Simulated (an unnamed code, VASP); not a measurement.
# PbF2 (Fluorocronite) in two plane-wave programs

One calculation is typed for both programs; each brings its own data sets. How far apart do they land? The cell is taken from a series of runs on this material, whose earlier steps may have relaxed, scaled, displaced or heated it; both programs get it as it stands.

Program: the unnamed code. Level of theory: plane waves, with VASP 6.6.1 beside it; BLYP with D3(BJ). Results are calculated unless marked as measured.

## (1) The starting structure

It takes space group Fm-3m (No. 225, cubic). The conventional cell has a = 5.940 Å, b = 5.940 Å, c = 5.940 Å, α = 90.00°, β = 90.00°, γ = 90.00°. Pb has 8 F at 2.57 Å nearest. F has 4 Pb at 2.57 Å nearest. Farther neighbours and most contacts between anions are not listed.

As a file:

```cif
data_structure
_symmetry_space_group_name_H-M 'Fm-3m'
_symmetry_Int_Tables_number 225
_cell_length_a 5.9397
_cell_length_b 5.9397
_cell_length_c 5.9397
_cell_angle_alpha 90.000
_cell_angle_beta 90.000
_cell_angle_gamma 90.000
_cell_volume 209.55
loop_
_atom_site_label
_atom_site_type_symbol
_atom_site_symmetry_multiplicity
_atom_site_Wyckoff_symbol
_atom_site_fract_x
_atom_site_fract_y
_atom_site_fract_z
_atom_site_occupancy
Pb1 Pb 4 a 0.00000 0.00000 0.00000 1
F1 F 8 c 0.25000 0.75000 0.75000 1
```

## (2) the unnamed code: relaxation of cell and atoms, BLYP with D3(BJ)

The unnamed code runs on its default PAW (the set named soft_2) files.

The relaxed volume is the usual yardstick between codes: in a stiff, nearly cubic crystal its relative difference is about their pressure difference at one cell divided by the bulk modulus.

Contents of input.yaml:

```yaml
crystal:
  lattice:
    - [0.0, 2.96985, 2.96985]
    - [2.96985, 0.0, 2.96985]
    - [2.96985, 2.96985, 0.0]
  atoms:
    - { symbol: Pb, position: [0.0, 0.0, 0.0] }
    - { symbol: F, position: [0.25, 0.25, 0.25] }
    - { symbol: F, position: [0.75, 0.75, 0.75] }
kpoints:
  mp_grid: { grid: [6, 6, 6] }
hamiltonian:
  xc: blyp
  dispersion: d3bj
scf:
  occupations: { method: gaussian, width: 0.02 }
output:
  forces: true
  stress: true
  eigenvalues: true
relax:
  adjacent_minimum: "off"
  f_tol: 0.005
  max_steps: 60
  cell: { stress_tol: 0.03 }
```

Command:

```sh
dft run input.yaml --threads 4 --pin off --max-ram 8192MiB --backend cpu --events-out ev --progress --plain --runs-dir out
```

Numbers of over 12 decimals in the logs are rounded to 6 here.

Output:

```text
Engine: dft, aarch64-unknown-linux-gnu
Pseudopotentials: kind: paw
Pseudopotential: Pb, paw, valence charge 14, recommended cutoff 420 eV (normal), Pb.paw
Pseudopotential: F, paw, valence charge 7, recommended cutoff 420 eV (normal), F.paw
Functional definition: BLYP
  parameter beta = 0.0042
  parameter a = 0.04918
  parameter b = 0.132
  parameter c = 0.2533
  parameter d = 0.349
  exchange = b88_x(beta = beta)
  correlation = lyp_c(a = a, b = b, c = c, d = d)
Crystal: 3 atoms, lattice volume = 52.388 Å³
Basis set: ecut = 420 eV, 965 PW (Γ), exchange–correlation on 60×60×60 points (8 copies of the dense FFT grid, shifted against one another)
Bands: 18, of which v1, the nominal top of the filled ones, is band 14 counted from 1 (13 counted from 0)
Symmetry: 48 space group operations
Space group: Fm-3m (ITA 225), of the structure as read, at distance tolerance 3.7e-5 Å
k-points: 16 of 216
Non-local potential: Pb, projectors of the file, l = 0: 2, l = 1: 2, l = 2: 2, l = 3: 2
Non-local potential: F, projectors of the file, l = 0: 2, l = 1: 2, l = 2: 1
PAW form: soft (Blöchl's): semilocal exchange-correlation on the pseudo side does not see the compensation charge
PAW frozen core: Pb, regenerated for the run's functional, and the local potential with it (the file was generated under x = pbe(κ = 0.804, μ = 0.219515), c = pbe(β = 0.066725))
PAW frozen core: F, regenerated for the run's functional, and the local potential with it (the file was generated under x = pbe(κ = 0.804, μ = 0.219515), c = pbe(β = 0.066725))
PAW one-centre angular grid: Pb, 590 points (default); XC on 64 Gauss nodes
PAW one-centre angular grid: F, 110 points (default); XC on 64 Gauss nodes
Initial density: superposition of atomic densities (neutral atoms: chi_scale 0, normalization atom), corrected by the library's trained network
Initial wavefunctions: pseudopotential atomic-orbital guess
Functional: x = b88, c = lyp
SCF iter   1: F=—  HF=-13559.166013 eV  |F-HF|=—  |Δ(HF+E_count)|=         —  Δρ=1.17e-2  dr2=3.76e-2  ethr=1.77e-3  ⟨swp⟩=5.8  Hψ=1417  notcnv=0
preconditioner: auto → none  [insulator: Δε(μ)=4.625 eV  Ē_g=17.158 eV  σ=0.020 eV  W_gap=1.00  n_scr=14 (ndim 8)  ℏωp=27.1 eV  f_vac=0.132  D(μ)=0.00/eV (n_scr^D=0)  ε∞_Penn≈3.5]
SCF iter   2: F=—  HF=-13559.159168 eV  |F-HF|=—  |Δ(HF+E_count)|=   6.84e-3  Δρ=6.52e-3  dr2=1.66e-2  ethr=1.34e-4  ⟨swp⟩=2.9  Hψ=741  notcnv=0
SCF iter   3: F=—  HF=-13559.154739 eV  |F-HF|=—  |Δ(HF+E_count)|=   4.43e-3  Δρ=1.25e-3  dr2=2.24e-4  ethr=5.93e-5  ⟨swp⟩=2.1  Hψ=512  notcnv=0
SCF iter   4: F=—  HF=-13559.154728 eV  |F-HF|=—  |Δ(HF+E_count)|=   1.08e-5  Δρ=1.35e-4  dr2=3.61e-6  ethr=7.99e-7  ⟨swp⟩=2.0  Hψ=574  notcnv=0
SCF iter   5: F=—  HF=-13559.154801 eV  |F-HF|=—  |Δ(HF+E_count)|=   7.33e-5  Δρ=2.60e-5  dr2=1.79e-7  ethr=1.29e-8  ⟨swp⟩=3.0  Hψ=512  notcnv=0
SCF iter   6: F=-13559.154801 eV  HF=-13559.154801 eV  |F-HF|=1.57e-8  |Δ(HF+E_count)|=   1.99e-7  Δρ=7.62e-6  dr2=1.88e-8  ethr=3.57e-10  ⟨swp⟩=5.1  Hψ=1230  notcnv=0
SCF 1 converged in 6 iterations: F = -13559.154801 eV  dr2 = 1.88e-8
  greatest PAW one-centre occupation: 0.985 electrons in one spin orbital (limit 2), on the Pb atom at site 0 (counted from 0), in its partial waves of l = 2
relax step   1: F+E_penalty+E_count = -13559.15480133 eV  Δ(F+E_penalty+E_count) = +0.000e0 eV  max|allowed force component| = 4.626e-18 eV/Å  Δτ_max = 0.0000 Å  P = +1.434 GPa  Ω = 52.388 Å³  (6 SCF iters, dr2 threshold 1.00e-7 eV, accepted)
[...]
relax step   4: F+E_penalty+E_count = -13559.15552128 eV  Δ(F+E_penalty+E_count) = -7.665e-5 eV  max|allowed force component| = 7.710e-17 eV/Å  Δτ_max = 0.0000 Å  P = +0.000 GPa  Ω = 53.317 Å³  energy of the carried Pulay correction = -3.379e-3 eV  (4 SCF iters, dr2 threshold 2.25e-9 eV, accepted)
[...]
relax step   5: F+E_penalty+E_count = -13559.15964969 eV  Δ(F+E_penalty+E_count) = -4.128e-3 eV  max|allowed force component| = 5.397e-17 eV/Å  Δτ_max = 0.0000 Å  P = +0.143 GPa  Ω = 53.317 Å³  stress off target by 1.43e-1 GPa  SCF on the basis re-selected at this cell (its energy is not comparable with the rows above)  (6 SCF iters)
[...]
relax step   6: F+E_penalty+E_count = -13559.15934704 eV  Δ(F+E_penalty+E_count) = +3.027e-4 eV  max|allowed force component| = 3.084e-17 eV/Å  Δτ_max = 0.0000 Å  P = +0.009 GPa  Ω = 53.414 Å³  energy of the carried Pulay correction = -3.484e-4 eV  (4 SCF iters, dr2 threshold 5.09e-8 eV, accepted)
[...]
relax step   7: F+E_penalty+E_count = -13559.15947087 eV  Δ(F+E_penalty+E_count) = -1.238e-4 eV  max|allowed force component| = 3.161e-17 eV/Å  Δτ_max = 0.0000 Å  P = +0.014 GPa  Ω = 53.414 Å³  stress off target by 1.39e-2 GPa  SCF on the basis re-selected at this cell (its energy is not comparable with the rows above)  (5 SCF iters)
basis re-selected at this cell: Δ(F+E_penalty+E_count) = -1.238e-4 eV, ΔP = +0.005 GPa vs the last step (what re-selecting the basis moved, of the pressure what is left beyond the Pulay correction that the steps carried, after the strain that the cell walked since its last selection, with what the two solves' SCF thresholds leave and, on support functions, any second-order correction that the steps lacked; it is no m [...]
SCF converged after 5 iterations
Free energy (F): -13559.159471 eV
Harris-Foulkes:  -13559.159471 eV  (|F-HF|=1.09e-11)
Internal energy: -13559.159471 eV  (E = F + TS)
E sigma→0 (E₀):  -13559.159471 eV
Fermi energy:    7.061727 eV
--- Per-component energies (eV) ---
  E_band       = -123.781141
  E_kinetic    = 697.633704
  E_local      = -2281.971139  (includes V_loc(G=0)·N_el)
  E_nonlocal   = 495.944236
  E_hartree    = 877.399011
  E_xc         = -378.074936
  E_vxc        = -333.413766  (∫ρ·V_xc dr)
  E_paw        = -10838.353315  (= ΣΔE_a)
  E_vpaw       = -456.776436  (= ΣTr[D̂ρ^β])
  E_aug_tail   = 0.004105  (compensation charges beyond the density's cutoff)
  E_ewald      = -2130.610938
  E_disp       = -1.021592  (pairwise vdW)
  E_core_change = -0.108607  (= ΣΔE_core)
  E_smearing   = -0.000000  (= −TS)
  E_closure    = 0.000000  (closes the sum)
  Σ components = -13559.159471   (vs F -13559.159471, Δ=0.00e0)
--- Forces (eV/Å), atoms counted from 1 ---
  atom   1  Pb    -0.00000000     0.00000000     0.00000000
  atom   2  F     -0.00000000    -0.00000000     0.00000000
  atom   3  F      0.00000000     0.00000000    -0.00000000
  max |Σ_I F_I| component: 1.39e-17 eV/Å
--- Stress (GPa, compression-positive) ---
        0.013950      -0.000000      -0.000000
       -0.000000       0.013950      -0.000000
       -0.000000      -0.000000       0.013950
  P = ⅓ Tr σ = 0.0139 GPa (0.139 kbar)
--- Band table (eV; the first three rows and the last of 16) ---
  k-point 0: bands = [... 10 lower, 2.5377, 3.0150, 3.0150, 3.0150, 11.6001, 11.6001, 11.6001, 15.5217]
  k-point 1: bands = [... 10 lower, 2.4897, 2.9740, 2.9740, 3.6008, 10.8377, 11.8047, 11.8047, 16.8731]
  k-point 2: bands = [... 10 lower, 2.3957, 2.8926, 2.8926, 4.4385, 10.1059, 12.2222, 12.2222, 18.0564]
  k-point 15: bands = [... 10 lower, 2.8386, 3.3671, 3.4654, 4.7800, 10.1231, 11.7128, 12.3733, 14.7816]
--- Relaxed structure (5 steps of the walk, 5 accepted, 2 SCFs on fresh bases) ---
  F+E_penalty+E_count = -13559.15947087 eV   max|allowed force component| = 3.161e-17 eV/Å   (the final SCF, on the basis selected at the relaxed cell)
  cell:  # Å, volume = 53.4136 Å³
    - [0, 2.989101, 2.989101]
    - [2.989101, 0, 2.989101]
    - [2.989101, 2.989101, 0]
  atoms:
    - { symbol: Pb, position: [0, 0, 0] }
    - { symbol: F, position: [0.25, 0.25, 0.25] }
    - { symbol: F, position: [0.750000, 0.750000, 0.750000] }
```

The job ended after 2.7 s (4 threads of Arm Neoverse V1, shared host; peak memory 0.33 GiB).

## (3) VASP: relaxation of cell and atoms, BLYP with D3(BJ)

The same cell, functional (in two slightly different forms), mesh and smearing now go to VASP, with its own data sets.

Lines of VASP's logs that name or quote its potential files are left out.

Contents of INCAR:

```
SYSTEM = PbF2
  PREC = Accurate
  ENCUT = 600
  EDIFF = 1E-6
  ISMEAR = 0
  SIGMA = 0.02
  LREAL = .FALSE.
  LASPH = .TRUE.
  NELM = 60
  ALGO = Normal
  ISIF = 3
  LWAVE = .FALSE.
  LCHARG = .FALSE.
  GGA = B5
  ALDAX = 1.0
  AGGAX = 1.0
  AGGAC = 1.0
  ALDAC = 0.0
  IVDW = 12
  VDW_S6 = 1.0
  VDW_S8 = 2.6996
  VDW_A1 = 0.4298
  VDW_A2 = 4.2359
  IBRION = 2
  NSW = 80
  EDIFFG = -0.005
```

Contents of POSCAR:

```
PbF2
1.0
    0.0000000000      2.9698500000      2.9698500000
    2.9698500000      0.0000000000      2.9698500000
    2.9698500000      2.9698500000      0.0000000000
Pb F
1 2
Direct
    0.0000000000      0.0000000000      0.0000000000
    0.2500000000      0.2500000000      0.2500000000
    0.7500000000      0.7500000000      0.7500000000
```

Contents of KPOINTS:

```
Automatic mesh
0
G
  6 6 6
  0 0 0
```

Potentials, in the order of the species: Pb_d and F (PBE family, release 64).

Command:

```sh
mpirun -np 1 vasp_std > vasp.out
```

Output:

```text
[banner, memory and clock lines left out]
POSCAR found type information on POSCAR PbF
 POSCAR found :  2 types and       3 ions
|                                                                             |
|                                                                             |
|     You enforced a specific xc type in the INCAR file but a different       |
|     [... a line on the potential file left out ...]
|     I HOPE YOU KNOW WHAT YOU ARE DOING!                                     |
|                                                                             |

 LDA part: xc-table for (Slater(with rela. corr.)+VWN5), standard interpolation
 POSCAR, INCAR and KPOINTS ok, starting setup
 FFT: planning ... GRIDC
 FFT: planning ... GRID_SOFT
 FFT: planning ... GRID
 WAVECAR not read
 entering main loop
N       E                     dE             d eps       ncg     rms          rms(c)
DAV:   1     0.330885894944E+03    0.33089E+03   -0.16436E+04   576   0.197E+03
DAV:   2     0.139699850967E+02   -0.31692E+03   -0.30798E+03   650   0.490E+02
DAV:   3    -0.152291128563E+02   -0.29199E+02   -0.28951E+02   658   0.160E+02
DAV:   4    -0.161285212472E+02   -0.89941E+00   -0.89751E+00   642   0.294E+01
DAV:   5    -0.161599526021E+02   -0.31431E-01   -0.31430E-01   626   0.569E+00    0.862E+00
DAV:   6    -0.138717968994E+02    0.22882E+01   -0.12029E+01   732   0.309E+01    0.274E+00
DAV:   7    -0.138538428027E+02    0.17954E-01   -0.53675E-01   584   0.507E+00    0.156E+00
DAV:   8    -0.138319543130E+02    0.21888E-01   -0.10528E-01   618   0.361E+00    0.430E-01
DAV:   9    -0.138299158085E+02    0.20385E-02   -0.20062E-02   696   0.106E+00    0.999E-02
DAV:  10    -0.138302822062E+02   -0.36640E-03   -0.19961E-03   592   0.616E-01    0.452E-02
DAV:  11    -0.138302127361E+02    0.69470E-04   -0.20911E-04   744   0.180E-01    0.196E-02
DAV:  12    -0.138302098890E+02    0.28471E-05   -0.84633E-05   682   0.105E-01    0.981E-03
DAV:  13    -0.138302086291E+02    0.12599E-05   -0.18945E-05   724   0.437E-02    0.424E-03
DAV:  14    -0.138302083230E+02    0.30606E-06   -0.17996E-06   300   0.113E-02
   1 F= -.14870545E+02 E0= -.14870545E+02  d E =-.148705E+02
       N       E                     dE             d eps       ncg     rms          rms(c)
DAV:   1    -0.140353485730E+02   -0.20514E+00   -0.47082E+00   728   0.325E+01    0.303E+00
DAV:   2    -0.138733406374E+02    0.16201E+00   -0.78642E-01   608   0.917E+00    0.627E-01
DAV:   3    -0.138594458658E+02    0.13895E-01   -0.42162E-02   738   0.327E+00    0.280E-01
DAV:   4    -0.138572568177E+02    0.21890E-02   -0.12547E-02   678   0.170E+00    0.940E-02
DAV:   5    -0.138572874590E+02   -0.30641E-04   -0.14922E-03   628   0.509E-01    0.502E-02
DAV:   6    -0.138572000804E+02    0.87379E-04   -0.38174E-04   736   0.275E-01    0.988E-03
DAV:   7    -0.138572004387E+02   -0.35830E-06   -0.24042E-05   634   0.427E-02    0.213E-03
DAV:   8    -0.138572005591E+02   -0.12033E-06   -0.90907E-07   312   0.104E-02
   2 F= -.14875174E+02 E0= -.14875174E+02  d E =-.462912E-02
       N       E                     dE             d eps       ncg     rms          rms(c)
DAV:   1    -0.138577086415E+02   -0.50820E-03   -0.89920E-02   730   0.439E+00    0.424E-01
DAV:   2    -0.138545451321E+02    0.31635E-02   -0.15718E-02   604   0.128E+00    0.884E-02
DAV:   3    -0.138542717245E+02    0.27341E-03   -0.86002E-04   734   0.462E-01    0.395E-02
DAV:   4    -0.138542315682E+02    0.40156E-04   -0.24427E-04   684   0.236E-01    0.137E-02
DAV:   5    -0.138542354524E+02   -0.38842E-05   -0.34984E-05   640   0.753E-02    0.865E-03
DAV:   6    -0.138542335551E+02    0.18972E-05   -0.98932E-06   686   0.417E-02    0.140E-03
DAV:   7    -0.138542334723E+02    0.82840E-07   -0.47836E-07   298   0.679E-03
   3 F= -.14875280E+02 E0= -.14875280E+02  d E =-.473509E-02
[... lines that VASP prints between these steps are left out, but for these:]
 reached required accuracy - stopping structural energy minimisation
```

From OUTCAR (step 3):

```text
 ion  position               nearest neighbor table
   1  0.000  0.000  0.000-   3 2.57   3 2.57   3 2.57   2 2.57   2 2.57   2 2.57   3 2.57   2 2.57

   2  0.250  0.250  0.250-   1 2.57   1 2.57   1 2.57   1 2.57
   3  0.750  0.750  0.750-   1 2.57   1 2.57   1 2.57   1 2.57

----------------------------------------------------------------------------------------

  volume of cell :      52.3882

  direct lattice vectors                    reciprocal lattice vectors
     0.000000000  2.969850000  2.969850000    -0.168358671  0.168358671  0.168358671
     2.969850000  0.000000000  2.969850000     0.168358671 -0.168358671  0.168358671
     2.969850000  2.969850000  0.000000000     0.168358671  0.168358671 -0.168358671

 Following reciprocal coordinates:
            Coordinates               Weight
  0.000000  0.000000  0.000000      1.000000
  0.166667  0.000000  0.000000      8.000000
  0.333333  0.000000  0.000000      8.000000
  0.500000  0.000000  0.000000      4.000000
  0.166667  0.166667  0.000000      6.000000
  0.333333  0.166667  0.000000     24.000000
  0.500000  0.166667  0.000000     24.000000
 -0.333333  0.166667  0.000000     24.000000
 -0.166667  0.166667  0.000000     12.000000
  0.333333  0.333333  0.000000      6.000000
  0.500000  0.333333  0.000000     24.000000
[...]
17       8.8677      0.00000
     18      13.8322      0.00000

 k-point     6 :       0.3333    0.1667    0.0000
  band No.  band energies     occupation
      1     -18.8155      2.00000
      2     -18.5201      2.00000
      3     -12.4444      2.00000
      4     -12.4427      2.00000
      5     -12.4214      2.00000
      6     -12.4065      2.00000
      7     -12.3474      2.00000
      8      -3.7872      2.00000
      9      -1.0534      2.00000
     10      -1.0030      2.00000
     11      -0.1649      2.00000
     12      -0.0613      2.00000
     13       0.1389      2.00000
     14       1.2138      2.00000
     15       7.0346      0.00000
     16       9.0223      0.00000
     17       9.2035      0.00000
     18      13.4441      0.00000

 k-point     7 :       0.5000    0.1667    0.0000
  band No.  band energies     occupation
      1     -18.7063      2.00000
      2     -18.6180      2.00000
      3     -12.4459      2.00000
      4     -12.4442      2.00000
      5     -12.3976      2.00000
      6     -12.3906      2.00000
      7     -12.2971      2.00000
      8      -4.0956      2.00000
      9      -1.1975      2.00000
     10      -0.9891      2.00000
     11      -0.4646      2.00000
     12       0.0440      2.00000
     13       0.0554      2.00000
     14       1.7343      2.00000
     15       7.0759      0.00000
     16       8.8749      0.00000
     17       9.4635      0.00000
     18      13.1852      0.00000

 k-point     8 :      -0.3333    0.1667    0.0000
  band No.  band energies     occupation
      1     -18.7395      2.00000
      2     -18.5881      2.00000
      3     -12.4443      2.00000
      4     -12.4436      2.00000
      5     -12.4128      2.00000
      6     -12.3838      2.00000
      7     -12.3128      2.00000
      8      -4.0128      2.00000
      9      -1.1309      2.00000
     10      -0.7502      2.00000
     11      -0.7074      2.00000
     12      -0.1135      2.00000
     13       0.1833      2.00000
     14       1.6407      2.00000
     15       7.1821      0.00000
     16       8.7827      0.00000
     17       9.3906      0.00000
     18      13.6890      0.00000

------------------------ aborting loop because EDIFF is reached ----------------------------------------

 Edisp (eV)   -1.02105

 E8    (eV) :    -0.7467

  FORCE on cell =-STRESS in cart. coord.  units (eV):
  Direction    XX          YY          ZZ          XY          YZ          ZX
  --------------------------------------------------------------------------------------
  augment   159.69418   159.69418   159.69418    -0.00005    -0.00005    -0.00005
  -------------------------------------------------------------------------------------
  Total       0.00104     0.00104     0.00104     0.00000    -0.00000     0.00000
  in kB       0.03125     0.03125     0.03125     0.00000    -0.00000     0.00000
  external pressure =        0.03 kB  Pullay stress =        0.00 kB

 VOLUME and BASIS-vectors are now :
 -----------------------------------------------------------------------------
  energy-cutoff  :      600.00
  volume of cell :       53.44
      direct lattice vectors                 reciprocal lattice vectors
     0.000000000  2.989541442  2.989541442    -0.167249730  0.167249730  0.167249730
     2.989541442  0.000000000  2.989541442     0.167249730 -0.167249730  0.167249730
     2.989541442  2.989541442 -0.000000000     0.167249730  0.167249730 -0.167249730

 POSITION                                       TOTAL-FORCE (eV/Angst)
 -----------------------------------------------------------------------------------
      0.00000      0.00000      0.00000        -0.000000     -0.000000      0.000000
      1.49477      1.49477      1.49477        -0.000000     -0.000000     -0.000000
      4.48431      4.48431      4.48431         0.000000      0.000000      0.000000
 -----------------------------------------------------------------------------------
    total drift:                                0.000000      0.000000      0.000000

  FREE ENERGIE OF THE ION-ELECTRON SYSTEM (eV)
  ---------------------------------------------------
  free  energy   TOTEN  =       -14.8752798481 eV

  energy  without entropy=      -14.8752798481  energy(sigma->0) =      -14.87527985

 reached required accuracy - stopping structural energy minimisation

[... 8 further parts left out ...]
```

## (4) Side by side

Known differences besides the potentials themselves: the cutoff is 420 eV in the unnamed code and 600 eV in VASP; the unnamed code makes its cores anew for this functional, VASP keeps those of its PBE data sets; VASP's log shows a relativistic correction to its local exchange, the unnamed code's none; the unnamed code adds a Pulay correction to the stress that steers its cell, VASP none. Total energies have different zeros and are not compared.

The two programs side by side:

```
                                         quantity  unnamed  VASP  difference
                                      volume (Å³)   53.41  53.44     -0.04 %
edge a after relaxation, in the typed setting (Å)   4.227  4.228     -0.02 %
```

## (5) What came out

```
difference in volume (relaxation of cell and atoms, BLYP with D3(BJ)) : -0.044 %
```

**Reading.** The difference in volume is -0.044 % (relaxation of cell and atoms, BLYP with D3(BJ)), within the 1.2 % picked in this series as the mark of a large difference, as far as the stopping tolerances let one tell. Such differences can come from data sets, numerical settings and the points named under the comparisons, not from the functional's error against experiment.

[Lines on the potential files, build, host, timing and source positions are cut from VASP's logs without a mark.]

[Logs are printed without paths, hosts, clocks, repeated set-up lines and the standing remarks that a program may print on its own settings, such as how far it seeks lower states.]

[Hosts, paths, dates, database ids (printed as entryN), source tags and the programs' standing remarks are cut or masked in the printed files.]

[VASP runs that did not converge can be left out without a line of their own.]
